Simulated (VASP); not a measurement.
# YbRh (Pm-3m) in VASP: electric field gradients with r2SCAN

Aim: the electric field gradients of YbRh with r2SCAN.

Everything below comes from runs of VASP 6.6.1. Logs are shortened: lines on timing, memory, paths and dates and some standing lists are left out, and cuts for length are marked.

### Step 1. The cell of the first run

Symmetry: Pm-3m, No. 221, cubic system. The conventional cell has a = 3.321 Å, b = 3.321 Å, c = 3.321 Å, α = 90.00°, β = 90.00°, γ = 90.00°. Yb (site symmetry m-3m) has 8 Rh at 2.88 Å and 6 Yb at 3.32 Å within 3.8 Å. Within 3.8 Å of Rh (site symmetry m-3m) lie 8 Yb at 2.88 Å and 6 Rh at 3.32 Å.

### Step 2. Electric field gradients, r2SCAN

POSCAR reads:

```
YbRh
1.0
    3.3207540000      0.0000000000      0.0000000000
    0.0000000000      3.3207540000      0.0000000000
    0.0000000000      0.0000000000      3.3207540000
Yb Rh
1 1
Direct
    0.5000000000      0.5000000000      0.5000000000
    0.0000000000      0.0000000000      0.0000000000
```

INCAR.step1 reads:

```
SYSTEM = YbRh
  ALGO = Normal
  EDIFF = 1E-4
  ENCUT = 520
  GGA = PE
  ISMEAR = -1
  LASPH = .TRUE.
  LCHARG = .FALSE.
  LREAL = .FALSE.
  LWAVE = .TRUE.
  NBANDS = 26
  NELM = 100
  PREC = Accurate
  SIGMA = 0.05
```

INCAR.step2 reads:

```
SYSTEM = YbRh
  ALGO = Normal
  EDIFF = 1E-8
  ENCUT = 520
  ISIF = 2
  ISMEAR = -1
  ISTART = 1
  LASPH = .TRUE.
  LCHARG = .FALSE.
  LEFG = .TRUE.
  LMIXTAU = .TRUE.
  LREAL = .FALSE.
  LWAVE = .FALSE.
  METAGGA = R2SCAN
  NBANDS = 26
  NELM = 100
  PREC = Accurate
  SIGMA = 0.05
```

KPOINTS reads:

```
k-points
0
G
  12 12 12
  0 0 0
```

Potentials or basis: VASP PAW PBE potentials, release 64 (Yb, Rh_pv).

Started as:

```bash
$ cat potpaw_PBE.64/Yb/POTCAR potpaw_PBE.64/Rh_pv/POTCAR > POTCAR
$ cp INCAR.step1 INCAR
$ mpirun -np 1 vasp_std > vasp.out
$ cp INCAR.step2 INCAR
$ mpirun -np 1 vasp_std > vasp.out
```

OUTCAR:

```text
SYSTEM = YbRh
   EDIFF = 1E-8
   ENCUT = 520
   ISIF = 2
   ISMEAR = -1
   ISTART = 1
   LASPH = .TRUE.
   LREAL = .FALSE.
   METAGGA = R2SCAN
   NELM = 100
   PREC = Accurate

 ion  position               nearest neighbor table
   1  0.500  0.500  0.500-   2 2.88   2 2.88   2 2.88   2 2.88   2 2.88   2 2.88   2 2.88   2 2.88

   2  0.000  0.000  0.000-   1 2.88   1 2.88   1 2.88   1 2.88   1 2.88   1 2.88   1 2.88   1 2.88

  LATTYP: Found a simple cubic cell.
 ALAT       =     3.3207540000

  Lattice vectors:

 A1 = (   3.3207540000,   0.0000000000,   0.0000000000)
 A2 = (   0.0000000000,   3.3207540000,   0.0000000000)
 A3 = (   0.0000000000,   0.0000000000,   3.3207540000)

Analysis of symmetry for initial positions (statically):
=====================================================================
 Subroutine PRICEL returns:
 Original cell was already a primitive cell.

 Routine SETGRP: Setting up the symmetry group for a
 simple cubic supercell.

 Subroutine GETGRP returns: Found 48 space group operations
 (whereof 48 operations were pure point group operations)
 out of a pool of 48 trial point group operations.

The static configuration has the point symmetry O_h .

Analysis of symmetry for dynamics (positions and initial velocities):
=====================================================================
 Subroutine PRICEL returns:
 Original cell was already a primitive cell.

 Routine SETGRP: Setting up the symmetry group for a
 simple cubic supercell.

 Subroutine GETGRP returns: Found 48 space group operations
 (whereof 48 operations were pure point group operations)
 out of a pool of 48 trial point group operations.

The dynamic configuration has the point symmetry O_h .

 Subroutine INISYM returns: Found 48 space group operations
 (whereof 48 operations are pure point group operations),
 and found     1 'primitive' translations

----------------------------------------------------------------------------------------

                                     Primitive cell

  volume of cell :      36.6193

  direct lattice vectors                    reciprocal lattice vectors
     3.320754000  0.000000000  0.000000000     0.301136429  0.000000000  0.000000000
     0.000000000  3.320754000  0.000000000     0.000000000  0.301136429  0.000000000
     0.000000000  0.000000000  3.320754000     0.000000000  0.000000000  0.301136429

  length of vectors
     3.320754000  3.320754000  3.320754000     0.301136429  0.301136429  0.301136429

  position of ions in fractional coordinates (direct lattice)
     0.500000000  0.500000000  0.500000000
     0.000000000  0.000000000  0.000000000

  ion indices of the primitive-cell ions
   primitive index   ion index
                 1           1
                 2           2

----------------------------------------------------------------------------------------

 KPOINTS: k-points

Automatic generation of k-mesh.
 Grid dimensions read from file:
 generate k-points for:   12   12   12

 Generating k-lattice:

  Cartesian coordinates                     Fractional coordinates (reciprocal lattice)
     0.025094702  0.000000000  0.000000000     0.083333333  0.000000000  0.000000000
     0.000000000  0.025094702  0.000000000     0.000000000  0.083333333  0.000000000
     0.000000000  0.000000000  0.025094702     0.000000000  0.000000000  0.083333333

  Length of vectors
     0.025094702  0.025094702  0.025094702

  Shift w.r.t. Gamma in fractional coordinates (k-lattice)
     0.000000000  0.000000000  0.000000000

 Subroutine IBZKPT returns following result:
 ===========================================

 Found     84 irreducible k-points:

 Following reciprocal coordinates:
            Coordinates               Weight
  0.000000  0.000000  0.000000      1.000000
  0.083333  0.000000  0.000000      6.000000
  0.166667  0.000000  0.000000      6.000000
  0.250000  0.000000  0.000000      6.000000
  0.333333  0.000000  0.000000      6.000000
  0.416667  0.000000  0.000000      6.000000
[... 16 lines left out ...]
  0.333333  0.333333  0.000000     12.000000
  0.416667  0.333333  0.000000     24.000000
 [... further k-points ...]
   k-points           NKPTS =     84   k-points in BZ     NKDIM =     84   number of bands    NBANDS=     26
   number of dos      NEDOS =    301   number of ions     NIONS =      2
   total plane-waves  NPLWV =  21952
   dimension x,y,z NGX =    28 NGY =   28 NGZ =   28
   dimension x,y,z NGXF=    56 NGYF=   56 NGZF=   56
   ions per type =               1   1
   NGX,Y,Z   is equivalent  to a cutoff of  14.02, 14.02, 14.02 a.u.
   NGXF,Y,Z  is equivalent  to a cutoff of  28.04, 28.04, 28.04 a.u.
 SYSTEM =  YbRh
   PREC   = accura    normal or accurate (medium, high low for compatibility)
   ISTART =      1    job   : 0-new  1-cont  2-samecut
   ICHARG =      0    charge: 1-file 2-atom 10-const
   ISPIN  =      1    spin polarized calculation?
   LNONCOLLINEAR =      F non collinear calculations
   LSORBIT =      F    spin-orbit coupling
   LASPH  =      T    aspherical Exc in radial PAW
   ENCUT  =  520.0 eV  38.22 Ry    6.18 a.u.   6.17  6.17  6.17*2*pi/ulx,y,z
   NELM   =    100;   NELMIN=  2; NELMDL=  0     # of ELM steps
   EDIFF  = 0.1E-07   stopping-criterion for ELM
   LREAL  =      F    real-space projection
   EDIFFG = 0.1E-06   stopping-criterion for IOM
   NSW    =      0    number of steps for IOM
   IBRION =     -1    ionic relax: 0-MD 1-quasi-New 2-CG
   NFREE  =      0    steps in history (QN), initial steepest desc. (CG)
   ISIF   =      2    stress and relaxation
   ISYM   =      2    0-nonsym 1-usesym 2-fastsym
   POTIM  = 0.5000    time-step for ionic-motion
   TEBEG  =    0.0;   TEEND  =   0.0 temperature during run
   PSTRESS=    0.0 pullay stress
   NELECT =      39.0000    total number of electrons
   NUPDOWN=      -1.0000    fix difference up-down
   EMIN   =  10.00;   EMAX   =-10.00  energy-range for DOS
   EFERMI =   0.00;   METHOD = LEGACY
   ISMEAR =    -1;   SIGMA  =   0.05  broadening in eV -4-tet -1-fermi 0-gaus
   EFERMI_NEDOS =   21; number of points for ismear=-14 and -15
   IALGO  =     38    algorithm
   IMIX   =      4    mixing-type and parameters
     AMIX     =   0.40;   BMIX     =  1.00
     AMIX_MAG =   1.60;   BMIX_MAG =  1.00
  volume/ion in A,a.u.               =      18.31       123.56
  Fermi-wavevector in a.u.,A,eV,Ry     =   1.671833  3.159307 38.028650  2.795027
  Thomas-Fermi vector in A             =   2.757087
   LORBIT       =      0    0 simple, 1 ext, 2 COOP (PROOUT), +10 PAW based schemes
   METAGGA = R2SCAN    functional components
   LHFCALC =     F    Hartree Fock is set to
   AEXX    =    0.0000 exact exchange contribution
   IVDW    =     0    specifies the selected vdW correction
   LEPSILON=     F    determine dielectric tensor
   LRPA    =     F    only Hartree local field effects (RPA)
 non-spin polarized calculation
  energy-cutoff  :      520.00
  volume of cell :       36.62
 maximum number of plane-waves:      1021
 NGX is ok and might be reduce to    28
   NGX = 13   NGY = 13   NGZ = 13

 number of electron      39.0000005 magnetization

 Free energy of the ion-electron system (eV)
  ---------------------------------------------------
  ext. energy  EPLUGINS =         0.00000000
  ---------------------------------------------------
  free energy    TOTEN  =       -60.98832923 eV

  energy without entropy =      -60.93426329  energy(sigma->0) =      -60.96129626

 E-fermi :   5.7576     XC(G=0): -13.4948

 val. band max:        5.7550324005   @ k =   0.4167   0.2500   0.0000
 cond. band min:       5.7715498077   @ k =   0.5000   0.0833   0.0000
 fundamental gap:      0.0165174072
 Fermi energy:         5.7576452489

 k-point     1 :       0.0000    0.0000    0.0000
  band No.  band energies     occupation
      1     -46.9334      2.00000
      2     -41.2501      2.00000
      3     -41.2501      2.00000
      4     -41.2501      2.00000
      5     -18.3603      2.00000
      6     -18.3603      2.00000
[... 18 lines left out ...]
     25      14.5218      0.00000
     26      15.5540      0.00000

 k-point     2 :       0.0833    0.0000    0.0000
  band No.  band energies     occupation
      1     -46.9321      2.00000
      2     -41.2526      2.00000
      3     -41.2497      2.00000
      4     -41.2497      2.00000
      5     -18.3998      2.00000
      6     -18.3584      2.00000
[... 18 lines left out ...]
     25      14.4541      0.00000
     26      15.1503      0.00000

 k-point     3 :       0.1667    0.0000    0.0000
  band No.  band energies     occupation
      1     -46.9284      2.00000
      2     -41.2595      2.00000
      3     -41.2489      2.00000
      4     -41.2489      2.00000
      5     -18.5062      2.00000
      6     -18.3533      2.00000
[... 18 lines left out ...]
     25      14.2705      0.00000
     26      14.3772      0.00000

 k-point     4 :       0.2500    0.0000    0.0000
  band No.  band energies     occupation
      1     -46.9234      2.00000
      2     -41.2690      2.00000
      3     -41.2477      2.00000
      4     -41.2477      2.00000
      5     -18.6480      2.00000
      6     -18.3464      2.00000
[... 18 lines left out ...]
     25      13.9940      0.00000
     26      14.0218      0.00000
[... 496 lines left out ...]
      1     -46.8987      2.00000
      2     -41.2909      2.00000
      3     -41.2697      2.00000
      4     -41.2434      2.00000
      5     -18.8617      2.00000
      6     -18.5729      2.00000
[... 18 lines left out ...]
     25      13.5585      0.00000
     26      15.5664      0.00000

 k-point    23 :       0.3333    0.3333    0.0000
  band No.  band energies     occupation
      1     -46.8981      2.00000
      2     -41.2830      2.00000
      3     -41.2790      2.00000
      4     -41.2434      2.00000
      5     -18.7300      2.00000
      6     -18.6967      2.00000
[... 18 lines left out ...]
     25      13.6875      0.00000
     26      15.1258      0.00000

 k-point    24 :       0.4167    0.3333    0.0000
  band No.  band energies     occupation
      1     -46.8931      2.00000
      2     -41.2895      2.00000
      3     -41.2815      2.00000
      4     -41.2427      2.00000
      5     -18.8016      2.00000
      6     -18.6947      2.00000
[... 18 lines left out ...]
     25      13.6197      0.00000
     26      15.2955      0.00000

 [... further k-points ...]

------------------------ aborting loop because EDIFF is reached ----------------------------------------

  FORCE on cell =-STRESS in cart. coord.  units (eV):
  Direction    XX          YY          ZZ          XY          YZ          ZX
  --------------------------------------------------------------------------------------
  -------------------------------------------------------------------------------------
  Total        0.9568732      0.9568732      0.9568732      0.0000000      0.0000000      0.0000000
  in kB       41.8653613     41.8653613     41.8653613      0.0000000      0.0000000      0.0000000
  external PRESSURE =      41.8653613 kB  Pullay stress =       0.0000000 kB

 VOLUME and BASIS-vectors are now :
 -----------------------------------------------------------------------------
  energy-cutoff  :      520.00
  volume of cell :       36.62
      direct lattice vectors                 reciprocal lattice vectors
     3.320754000  0.000000000  0.000000000     0.301136429  0.000000000  0.000000000
     0.000000000  3.320754000  0.000000000     0.000000000  0.301136429  0.000000000
     0.000000000  0.000000000  3.320754000     0.000000000  0.000000000  0.301136429

 POSITION                                       TOTAL-FORCE (eV/Angst)
 -----------------------------------------------------------------------------------
      1.66038      1.66038      1.66038         0.000000      0.000000      0.000000
      0.00000      0.00000      0.00000         0.000000      0.000000      0.000000
 -----------------------------------------------------------------------------------
    total drift:                                0.000000      0.000000      0.000000

  FREE ENERGIE OF THE ION-ELECTRON SYSTEM (eV)
  ---------------------------------------------------
  free  energy   TOTEN  =       -60.9883292254 eV

  energy  without entropy=      -60.9342632898  energy(sigma->0) =      -60.96129626

 Electric field gradients (V/A^2)
---------------------------------------------------------------------
 ion       V_xx      V_yy      V_zz      V_xy      V_xz      V_yz
---------------------------------------------------------------------
   1       0.000    -0.000    -0.000    -0.000    -0.000     0.000
   2       0.000     0.000     0.000     0.000    -0.000    -0.000
---------------------------------------------------------------------

 Electric field gradients after diagonalization (V/A^2)
 (convention: |V_zz| > |V_xx| > |V_yy|)
----------------------------------------------------------------------
 ion       V_xx      V_yy      V_zz     asymmetry (V_yy - V_xx)/ V_zz
----------------------------------------------------------------------
   1      -0.000     0.000    -0.000      -0.147
   2       0.000     0.000     0.000      -0.278
----------------------------------------------------------------------

           NMR quadrupolar parameters

 Cq : quadrupolar parameter    Cq=e*Q*V_zz/h
 eta: asymmetry parameters     (V_yy - V_xx)/ V_zz
 Q  : nuclear electric quadrupole moment in mb (millibarn)
----------------------------------------------------------------------
 ion       Cq(MHz)       eta       Q (mb)
----------------------------------------------------------------------
   1      -0.000      -0.147       1.000
   2       0.000      -0.278       1.000
----------------------------------------------------------------------
```

Run time: 4.5 min. Hardware: 1 thread of Intel Xeon 6975P-C (Granite Rapids), shared host; peak memory 0.24 GiB.

What came out:

```yaml
Free_energy: -60.9883 eV
Pressure: 4.2 GPa
Band_gap_on_the_k_mesh: zero (an odd number of electrons rules out a gap without spin polarisation)
Largest_electric_field_gradient_by_atom: under 0.05 V/Å² on every atom
```

Caveat: the cell stands under pressure; the PAW data sets were made with another functional, which shifts forces and pressure a little; spin-orbit coupling is left out, which moves the levels of the heavy elements. Spin polarisation is off, so any magnetic state and its effect on volume and gap are missing.
